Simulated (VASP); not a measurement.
# Ba2CaMoO6 (Fm-3m) in VASP: a series of runs

Aim: see how the results for Ba2CaMoO6 move with the level of theory and the settings. Levels: LDA, PBEsol, BLYP+D3(BJ). Tasks: single point, relaxation of cell and atoms.

All numbers are computed with VASP 6.6.1; they aren't measurements. Logs are shortened: lines on timing, memory, paths and dates and some standing lists are left out, and cuts for length are marked.

## 1. The cell of the first run

The structure is cubic, space group Fm-3m (No. 225). Conventional cell: a = 8.252 Å, b = 8.252 Å, c = 8.252 Å, α = 90.00°, β = 90.00°, γ = 90.00°. Ba (site symmetry -43m) has 12 O at 2.92 Å and 4 Ca at 3.57 Å and 4 Mo at 3.57 Å within 3.8 Å. Within 2.9 Å of Ca (site symmetry m-3m) lie 6 O at 2.22 Å. Within 2.5 Å of Mo (site symmetry m-3m) lie 6 O at 1.90 Å. Within 2.5 Å of O (site symmetry 4mm) lie 1 Mo at 1.90 Å and 1 Ca at 2.22 Å.

## 2. Single point, LDA

The input, INCAR:

```
SYSTEM = Ba2CaMoO6
  PREC = Accurate
  ENCUT = 600
  EDIFF = 1E-6
  ISMEAR = 0
  SIGMA = 0.01
  LREAL = .FALSE.
  LASPH = .TRUE.
  NELM = 120
  ALGO = Normal
  ISIF = 2
  LWAVE = .FALSE.
  LCHARG = .FALSE.
  GGA = CA
  NBANDS = 51
  GGA_COMPAT = .FALSE.
```

The input, KPOINTS:

```
Automatic mesh
0
G
  4 4 4
  0 0 0
```

The input, POSCAR:

```
Ba2CaMoO6
1.0
    0.0000000000      4.1258261293      4.1258261293
    4.1258261293      0.0000000000      4.1258261293
    4.1258261293      4.1258261293      0.0000000000
Ba Ca Mo O
2 1 1 6
Direct
    0.2500000000      0.2500000000      0.2500000000
    0.7500000000      0.7500000000      0.7500000000
    0.0000000000      0.0000000000      0.0000000000
    0.5000000000      0.5000000000      0.5000000000
    0.7305219953      0.2694780047      0.2694780047
    0.2694780047      0.7305219953      0.2694780047
    0.2694780047      0.7305219953      0.7305219953
    0.7305219953      0.2694780047      0.7305219953
    0.2694780047      0.2694780047      0.7305219953
    0.7305219953      0.7305219953      0.2694780047
```

Potentials or basis: VASP PAW LDA potentials, release 64 (Ba_sv, Ca_sv, Mo_sv, O).

Run with:

```sh
$ cat potpaw_LDA.64/Ba_sv/POTCAR potpaw_LDA.64/Ca_sv/POTCAR potpaw_LDA.64/Mo_sv/POTCAR potpaw_LDA.64/O/POTCAR > POTCAR
$ mpirun -np 1 vasp_std > vasp.out
```

OUTCAR:

```text
SYSTEM = Ba2CaMoO6
   PREC = Accurate
   ENCUT = 600
   EDIFF = 1E-6
   ISMEAR = 0
   LREAL = .FALSE.
   LASPH = .TRUE.
   NELM = 120
   ISIF = 2
   GGA = CA

 ion  position               nearest neighbor table
   1  0.250  0.250  0.250-   5 2.92   6 2.92   9 2.92   7 2.92   8 2.92   9 2.92   6 2.92   7 2.92
                            10 2.92   5 2.92   8 2.92  10 2.92   4 3.57   3 3.57   3 3.57   4 3.57
   2  0.750  0.750  0.750-   6 2.92   7 2.92   9 2.92   5 2.92   8 2.92   9 2.92   5 2.92   6 2.92
                            10 2.92   7 2.92   8 2.92  10 2.92   3 3.57   4 3.57   4 3.57   4 3.57
   3  0.000  0.000  0.000-   5 2.22   6 2.22   7 2.22   8 2.22   9 2.22  10 2.22   2 3.57   2 3.57
                             1 3.57   2 3.57   2 3.57   1 3.57   1 3.57   1 3.57
   4  0.500  0.500  0.500-   5 1.90   6 1.90   7 1.90   8 1.90   9 1.90  10 1.90   1 3.57   1 3.57
                             1 3.57   2 3.57   1 3.57   2 3.57   2 3.57   2 3.57
   5  0.731  0.269  0.269-   4 1.90   3 2.22   1 2.92   1 2.92   2 2.92   2 2.92
   6  0.269  0.731  0.269-   4 1.90   3 2.22   1 2.92   1 2.92   2 2.92   2 2.92
   7  0.269  0.731  0.731-   4 1.90   3 2.22   2 2.92   1 2.92   1 2.92   2 2.92
   8  0.731  0.269  0.731-   4 1.90   3 2.22   2 2.92   1 2.92   1 2.92   2 2.92
   9  0.269  0.269  0.731-   4 1.90   3 2.22   1 2.92   1 2.92   2 2.92   2 2.92
  10  0.731  0.731  0.269-   4 1.90   3 2.22   2 2.92   1 2.92   1 2.92   2 2.92

  LATTYP: Found a face centered cubic cell.
 ALAT       =     8.2516522586

  Lattice vectors:

 A1 = (   0.0000000000,   4.1258261293,   4.1258261293)
 A2 = (   4.1258261293,   0.0000000000,   4.1258261293)
 A3 = (   4.1258261293,   4.1258261293,   0.0000000000)

Analysis of symmetry for initial positions (statically):
=====================================================================
 Subroutine PRICEL returns:
 Original cell was already a primitive cell.

 Routine SETGRP: Setting up the symmetry group for a
 face centered cubic supercell.

 Subroutine GETGRP returns: Found 48 space group operations
 (whereof 48 operations were pure point group operations)
 out of a pool of 48 trial point group operations.

The static configuration has the point symmetry O_h .

Analysis of symmetry for dynamics (positions and initial velocities):
=====================================================================
 Subroutine PRICEL returns:
 Original cell was already a primitive cell.

 Routine SETGRP: Setting up the symmetry group for a
 face centered cubic supercell.

 Subroutine GETGRP returns: Found 48 space group operations
 (whereof 48 operations were pure point group operations)
 out of a pool of 48 trial point group operations.

The dynamic configuration has the point symmetry O_h .

[... 111 lines left out ...]
   EFERMI =   0.00;   METHOD = LEGACY
   ISMEAR =     0;   SIGMA  =   0.01  broadening in eV -4-tet -1-fermi 0-gaus
   EFERMI_NEDOS =   21; number of points for ismear=-14 and -15
   IALGO  =     38    algorithm
   IMIX   =      4    mixing-type and parameters
     AMIX     =   0.40;   BMIX     =  1.00
     AMIX_MAG =   1.60;   BMIX_MAG =  1.00
  volume/ion in A,a.u.               =      14.05        94.79
  Fermi-wavevector in a.u.,A,eV,Ry     =   1.357013  2.564382 25.054903  1.841483
  Thomas-Fermi vector in A             =   2.483967
   LORBIT       =      0    0 simple, 1 ext, 2 COOP (PROOUT), +10 PAW based schemes
   GGA     = CA    functional components
   LHFCALC =     F    Hartree Fock is set to
   AEXX    =    0.0000 exact exchange contribution
   IVDW    =     0    specifies the selected vdW correction
   LEPSILON=     F    determine dielectric tensor
   LRPA    =     F    only Hartree local field effects (RPA)
 non-spin polarized calculation
 Gauss-broadening in eV      SIGMA  =   0.01
  energy-cutoff  :      600.00
  volume of cell :      140.46
 maximum number of plane-waves:      4720
 NGX is ok and might be reduce to    48
   NGX = 23   NGY = 23   NGZ = 23

 number of electron      79.9999991 magnetization

 Free energy of the ion-electron system (eV)
  ---------------------------------------------------
  ext. energy  EPLUGINS =         0.00000000
  ---------------------------------------------------
  free energy    TOTEN  =       -81.24734340 eV

  energy without entropy =      -81.24734340  energy(sigma->0) =      -81.24734340

 E-fermi :   3.1223     XC(G=0): -11.3239

 val. band max:        2.9116319582   @ k =   0.0000   0.0000   0.0000
 cond. band min:       5.0490803905   @ k =   0.5000   0.5000   0.0000
 fundamental gap:      2.1374484323
 Fermi energy:         3.1222823286

 k-point     1 :       0.0000    0.0000    0.0000
  band No.  band energies     occupation
      1     -58.1450      2.00000
      2     -33.2640      2.00000
      3     -32.5270      2.00000
      4     -32.5270      2.00000
      5     -32.5270      2.00000
      6     -22.2899      2.00000
[... 421 lines left out ...]
     50      10.4977      0.00000
     51      10.7269      0.00000

------------------------ aborting loop because EDIFF is reached ----------------------------------------

  FORCE on cell =-STRESS in cart. coord.  units (eV):
  Direction    XX          YY          ZZ          XY          YZ          ZX
  --------------------------------------------------------------------------------------
  -------------------------------------------------------------------------------------
  Total        1.4112686      1.4112686      1.4112686     -0.0000000     -0.0000000      0.0000000
  in kB       16.0974656     16.0974656     16.0974656     -0.0000000     -0.0000000      0.0000000
  external PRESSURE =      16.0974656 kB  Pullay stress =       0.0000000 kB

 VOLUME and BASIS-vectors are now :
 -----------------------------------------------------------------------------
  energy-cutoff  :      600.00
  volume of cell :      140.46
      direct lattice vectors                 reciprocal lattice vectors
     0.000000000  4.125826129  4.125826129    -0.121187850  0.121187850  0.121187850
     4.125826129  0.000000000  4.125826129     0.121187850 -0.121187850  0.121187850
     4.125826129  4.125826129  0.000000000     0.121187850  0.121187850 -0.121187850

 POSITION                                       TOTAL-FORCE (eV/Angst)
 -----------------------------------------------------------------------------------
      2.06291      2.06291      2.06291        -0.000000      0.000000     -0.000000
      6.18874      6.18874      6.18874        -0.000000     -0.000000     -0.000000
      0.00000      0.00000      0.00000        -0.000000     -0.000000     -0.000000
      4.12583      4.12583      4.12583        -0.000000     -0.000000     -0.000000
      2.22364      4.12583      4.12583        -0.044406     -0.000000     -0.000000
      4.12583      2.22364      4.12583        -0.000000     -0.044406     -0.000000
      6.02801      4.12583      4.12583         0.044406     -0.000000     -0.000000
      4.12583      6.02801      4.12583        -0.000000      0.044406     -0.000000
      4.12583      4.12583      2.22364        -0.000000     -0.000000     -0.044406
      4.12583      4.12583      6.02801        -0.000000     -0.000000      0.044406
 -----------------------------------------------------------------------------------
    total drift:                                0.000000      0.000000      0.000000

  FREE ENERGIE OF THE ION-ELECTRON SYSTEM (eV)
  ---------------------------------------------------
  free  energy   TOTEN  =       -81.2473433959 eV

  energy  without entropy=      -81.2473433959  energy(sigma->0) =      -81.24734340
```

stdout:

```text
POSCAR found type information on POSCAR BaCaMoO
 POSCAR found :  4 types and      10 ions
 scaLAPACK will be used
 LDA part: xc-table for (Slater(with rela. corr.)+CA(PZ))
 , standard interpolation
 POSCAR, INCAR and KPOINTS ok, starting setup
 FFT: planning ... GRIDC
 FFT: planning ... GRID_SOFT
 FFT: planning ... GRID
 WAVECAR not read
 entering main loop
```

It took 91 s on 1 thread of Intel Xeon Platinum 8259CL at 2.50GHz (Skylake/Cascade Lake), shared host; peak memory 0.3 GiB.

Results:

- Free energy: -81.2473 eV
- Pressure: 1.6 GPa
- Largest force: 0.044 eV/Å
- Band gap on the k mesh: 2.14 eV (least direct gap 2.22 eV)

Forces on the atoms (eV/Å):
```
Ba   0.000  0.000  0.000
Ba   0.000  0.000  0.000
Ca   0.000  0.000  0.000
Mo   0.000  0.000  0.000
O   -0.044  0.000  0.000
O    0.000 -0.044  0.000
O    0.044  0.000  0.000
O    0.000  0.044  0.000
O    0.000  0.000 -0.044
O    0.000  0.000  0.044
```

Levels at points of the mesh, in eV from the valence-band top:
```
           k point  band 36  band 37  band 38  band 39  band 40  band 41  band 42  band 43  band 44  band 45
(0.00, 0.00, 0.00)    -0.29    -0.29     0.00     0.00     0.00     2.53     2.53     2.53     4.53     4.53
(0.50, 0.00, 0.00)    -0.81    -0.81    -0.52    -0.52    -0.34     2.90     3.00     3.00     6.41     6.41
(0.50, 0.50, 0.00)    -1.04    -0.96    -0.50    -0.50    -0.08     2.14     3.41     3.41     6.32     6.32
```

Caveat: spin-orbit coupling is left out, which moves the levels of the heavy elements.

## 3. Single point, PBEsol

This run uses another cell than the first one, of 14.48 Å³/atom.

The input, INCAR:

```
  PREC = Accurate
  ENCUT = 600
  EDIFF = 1E-6
  ISMEAR = 0
  SIGMA = 0.01
  LREAL = F
  LASPH = T
  NELM = 120
  ALGO = Normal
  ISIF = 2
  LWAVE = F
  LCHARG = F
  GGA = PS
  NBANDS = 51
  GGA_COMPAT = F
```

The input, KPOINTS:

```
regular mesh
0
Gamma
  4 4 4
```

The input, POSCAR:

```
Ba2CaMoO6
1.0
    0.0000000000      4.1677984036      4.1677984036
    4.1677984036      0.0000000000      4.1677984036
    4.1677984036      4.1677984036      0.0000000000
Ba Ca Mo O
2 1 1 6
Direct
    0.2500000000      0.2500000000      0.2500000000
    0.7500000000      0.7500000000      0.7500000000
    0.0000000000      0.0000000000      0.0000000000
    0.5000000000      0.5000000000      0.5000000000
    0.7297967576      0.2702032424      0.2702032424
    0.2702032424      0.7297967576      0.2702032424
    0.2702032424      0.7297967576      0.7297967576
    0.7297967576      0.2702032424      0.7297967576
    0.2702032424      0.2702032424      0.7297967576
    0.7297967576      0.7297967576      0.2702032424
```

Potentials or basis: VASP PAW PBE potentials, release 64 (Ba_sv, Ca_sv, Mo_sv, O).

Run with:

```sh
$ cat potpaw_PBE.64/Ba_sv/POTCAR potpaw_PBE.64/Ca_sv/POTCAR potpaw_PBE.64/Mo_sv/POTCAR potpaw_PBE.64/O/POTCAR > POTCAR
$ mpirun -np 1 vasp_std > vasp.out
```

Wall time 1.7 min (1 thread of Intel Xeon Platinum 8259CL at 2.50GHz (Skylake/Cascade Lake), shared host); peak memory 0.35 GiB.

It converged, with:

```
Free energy            : -76.9966 eV
Pressure               : 1.2 GPa
Largest force          : 0.009 eV/Å
Band gap on the k mesh : 2.11 eV (least direct gap 2.19 eV)
```

Forces in eV/Å, atoms in the order of the input:
```
Ba   0.000  0.000  0.000
Ba   0.000  0.000  0.000
Ca   0.000  0.000  0.000
Mo   0.000  0.000  0.000
O   -0.009  0.000  0.000
O    0.000 -0.009  0.000
O    0.009  0.000  0.000
O    0.000  0.009  0.000
O    0.000  0.000 -0.009
O    0.000  0.000  0.009
```

Levels at points of the mesh, in eV from the valence-band top:
```tsv
k point	band 37	band 38	band 39	band 40	band 41	band 42	band 43	band 44
(0.00, 0.00, 0.00)	-0.32	0.00	0.00	0.00	2.49	2.49	2.49	4.50
(0.50, 0.00, 0.00)	-0.81	-0.51	-0.51	-0.32	2.82	2.92	2.92	6.32
(0.50, 0.50, 0.00)	-1.02	-0.53	-0.53	-0.08	2.11	3.31	3.31	6.07
```

Caveat: the PAW data sets were made with another functional, which shifts forces and pressure a little; spin-orbit coupling is left out, which moves the levels of the heavy elements. A k mesh can miss the band edges.

[end of part 1 of 2]
